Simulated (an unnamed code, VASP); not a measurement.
# Cross-check of GaP between VASP and the unnamed code, part 2 of 2

One calculation is typed for both programs; each brings its own data sets. How far apart do they land? The cell is taken from a series of runs on this material, whose earlier steps may have relaxed, scaled, displaced or heated it; both programs get it as it stands.

VASP 6.6.1 and the unnamed code.

So far, gap on the k-mesh: step 4 (side by side) 1.37.

## Step 6: VASP: single point, LDA, pair 2 (continued)

Level of this step: LDA; plane waves and PAW (Ga_d, P) (VASP).

Numbers of over 12 decimals in the logs are rounded to 6 here.

Parts of OUTCAR (step 6):

```text
  Total       -0.3611394     -0.3611394     -0.7248827      0.0000000      0.0000000      0.0000000
  in kB      -14.4685961    -14.4685961    -29.0415159      0.0000000      0.0000000      0.0000000
  external PRESSURE =     -19.3262360 kB  Pullay stress =       0.0000000 kB

 POSITION                                       TOTAL-FORCE (eV/Angst)
 -----------------------------------------------------------------------------------
      0.00000      0.00000      0.00000         0.000000      0.000000     -0.000000
      4.04700      4.04700      4.12038        -0.000000     -0.000000      0.000000
 -----------------------------------------------------------------------------------
    total drift:                               -0.000001     -0.000001     -0.000000

  FREE ENERGIE OF THE ION-ELECTRON SYSTEM (eV)
  ---------------------------------------------------
  free  energy   TOTEN  =       -10.4238435266 eV

  energy  without entropy=      -10.4238435266  energy(sigma->0) =      -10.42384353

[... 1 part as in an earlier step ...]

[... 2 further parts left out ...]
[key lines of the parts left out:]
E-fermi :   5.3739
```

The run ends at a pressure of -1.93 GPa.

## Step 7: Differences

The two programs side by side:

```csv
quantity,unnamed code,VASP,difference
gap on the k mesh (eV),1.391,1.393,-0.002
```

A gap on the mesh is an upper bound, since the band edges may lie between its points.

## Step 8: unnamed code: single point, LDA, pair 3

With cell and atoms fixed, the geometry can't cause a difference; cores, projectors, grids and the points listed under the comparison can. The cell compared in this pair holds 41.44 Å³, against 39.99 Å³ for the pair before.

The cell is taken from a series of runs on this material, whose earlier steps may have relaxed, scaled, displaced or heated it; both programs get it as it stands.

input.yaml

```yaml
crystal:
  lattice:
    - [0.0, 2.779755, 2.681685654]
    - [2.779755, 0.0, 2.681685654]
    - [2.779755, 2.779755, 0.0]
  atoms:
    - { symbol: Ga, position: [0.0, 0.0, 0.0] }
    - { symbol: P, position: [0.75, 0.75, 0.75] }
kpoints:
  mp_grid: { grid: [6, 6, 6] }
hamiltonian:
  xc: lda
scf:
  occupations: { method: fixed }
  n_extra_bands: 30
output:
  wannier:
    kmesh: [12, 12, 12]
    projections:
      - { species: Ga, l: s, shell: 4 }
      - { species: Ga, l: p, shell: 4 }
      - { species: P, l: p, shell: 3 }
    minimise: false
    seedname: w
    disentanglement: { window: [-0.41, 18.43], frozen_window: [-0.41, 10.33] }
```

Run with:

```bash
$ dft run input.yaml --threads 14 --pin off --max-ram 73728MiB --backend cpu --events-out ev --progress --plain --runs-dir out
```

The log of the run:

```text
[...]
Crystal: 2 atoms, lattice volume = 41.443 Å³
Basis set: ecut = 420 eV, 829 PW (Γ)
Bands: 39, of which v1, the nominal top of the filled ones, is band 9 counted from 1 (8 counted from 0)
Symmetry: 8 space group operations
[...]
k-points: 30 of 216 (time reversal used)
[...]
--- Band table (eV; the first three rows and the last of 30) ---
  k-point 0: bands = [... 5 lower, -5.7890, 6.4921, 6.4921, 6.6812, 7.9599, 10.2951, 10.3771, 10.3771, ... 26 higher]
  k-point 1: bands = [... 5 lower, -5.4437, 4.1257, 6.1046, 6.2803, 8.6868, 10.8496, 10.8886, 11.3806, ... 26 higher]
  k-point 2: bands = [... 5 lower, -4.5223, 1.3623, 5.5427, 5.7915, 8.1857, 11.1662, 11.3731, 13.8451, ... 26 higher]
  k-point 29: bands = [... 5 lower, -2.7937, -0.0343, 3.7682, 3.7682, 7.9395, 8.0256, 16.7890, 16.7890, ... 26 higher]
[key lines of the parts left out:]
SCF converged after 6 iterations
Free energy (F): -4433.708540 eV
Fermi energy:    6.681196 eV
```

Elapsed: 5.8 s, on 14 threads of Arm Neoverse V2, shared host; peak memory 1.5 GiB.

For the gap on the k-mesh, step 4 gave 1.37; this run, with cell volume +1.2 %, gives 1.26.

## Step 9: VASP: single point, LDA, pair 3

The same cell, functional (in two slightly different forms) and mesh now go to VASP, with its own data sets.

INCAR

```
SYSTEM = GaP
PREC = Accurate
ENCUT = 400
EDIFF = 1E-06
NELM = 120
ISMEAR = 0
SIGMA = 0.01
LREAL = .FALSE.
ALGO = Normal
GGA = PW92
NBANDS = 15
LORBIT = 11
LWAVE = .FALSE.
LCHARG = .FALSE.
ISIF = 2
LASPH = .TRUE.
GGA_COMPAT = .FALSE.
EFERMI = MIDGAP
```

POSCAR

```
GaP
1.0
    0.0000000000      2.7797550000      2.6816856540
    2.7797550000      0.0000000000      2.6816856540
    2.7797550000      2.7797550000      0.0000000000
Ga P
1 1
Direct
    0.0000000000      0.0000000000      0.0000000000
    0.7500000000      0.7500000000      0.7500000000
```

KPOINTS

```
Automatic mesh
0
Gamma
6 6 6
0 0 0
```

Potentials, in the order of the species: Ga_d and P (LDA family, release 64).

Run with:

```bash
$ mpirun -np 1 vasp_std
```

The log of the run:

```text
[... set-up lines as in an earlier step ...]
 entering main loop
       N       E                     dE             d eps       ncg     rms          rms(c)
DAV:   1     0.719449613130E+02    0.71945E+02   -0.79914E+03   924   0.148E+03
DAV:   2    -0.487013897375E+01   -0.76815E+02   -0.72817E+02  1019   0.282E+02
DAV:   3    -0.106090565168E+02   -0.57389E+01   -0.57186E+01  1124   0.652E+01
DAV:   4    -0.107030556568E+02   -0.93999E-01   -0.93970E-01  1102   0.926E+00
[...]
DAV:  10    -0.103897734513E+02   -0.30640E-05   -0.45230E-05  1260   0.691E-02    0.286E-02
DAV:  11    -0.103897801065E+02   -0.66552E-05   -0.80012E-06  1136   0.438E-02    0.623E-03
DAV:  12    -0.103897799302E+02    0.17628E-06   -0.46309E-07   793   0.695E-03
   1 F= -.10389780E+02 E0= -.10389780E+02  d E =0.000000E+00
```

Hardware: 1 MPI rank of Intel Xeon Platinum 8259CL at 2.50GHz (Skylake/Cascade Lake), shared host.

OUTCAR, selected parts (step 9):

```text
  Total       -1.4296587     -1.4296587     -0.7519782      0.0000000      0.0000000      0.0000000
  in kB      -55.2703287    -55.2703287    -29.0713333      0.0000000      0.0000000      0.0000000
  external PRESSURE =     -46.5373302 kB  Pullay stress =       0.0000000 kB

 POSITION                                       TOTAL-FORCE (eV/Angst)
 -----------------------------------------------------------------------------------
      0.00000      0.00000      0.00000         0.000000     -0.000000      0.000000
      4.16963      4.16963      4.02253        -0.000000      0.000000     -0.000000
 -----------------------------------------------------------------------------------
    total drift:                               -0.000001     -0.000001     -0.000001

  FREE ENERGIE OF THE ION-ELECTRON SYSTEM (eV)
  ---------------------------------------------------
  free  energy   TOTEN  =       -10.3897799302 eV

  energy  without entropy=      -10.3897799302  energy(sigma->0) =      -10.38977993

[... 1 part as in an earlier step ...]

[... 2 further parts left out ...]
[key lines of the parts left out:]
E-fermi :   5.0331
```

The run ends at a pressure of -4.65 GPa.

## Step 10: Side by side

Compared:

```csv
quantity,unnamed code,VASP,difference
gap on the k mesh (eV),1.258,1.260,-0.001
```

A gap on the mesh is an upper bound, since the band edges may lie between its points.

## Step 11: Outcome

| Property | Result |
| --- | --- |
| difference in gap on the k mesh (single point, LDA, pair 1) | -0.0015 eV |
| difference in gap on the k mesh (single point, LDA, pair 2) | -0.0016 eV |
| difference in gap on the k mesh (single point, LDA, pair 3) | -0.0014 eV |

**Reading.** The difference in gap on the k mesh is -0.0016 eV (single point, LDA, pair 2), within the 0.08 eV picked in this series as the mark of a large difference. 5 further pairs of this series are not shown here. How closely two codes agree says nothing of how well the functional describes the real material.

[Lines on the potential files, build, host, timing and source positions are cut from VASP's logs without a mark.]

[Logs are printed without paths, hosts, clocks, repeated set-up lines and the standing remarks that a program may print on its own settings, such as how far it seeks lower states.]

[Hosts, paths, dates, database ids (printed as entryN), source tags and the programs' standing remarks are cut or masked in the printed files.]

[VASP runs that did not converge can be left out without a line of their own.]
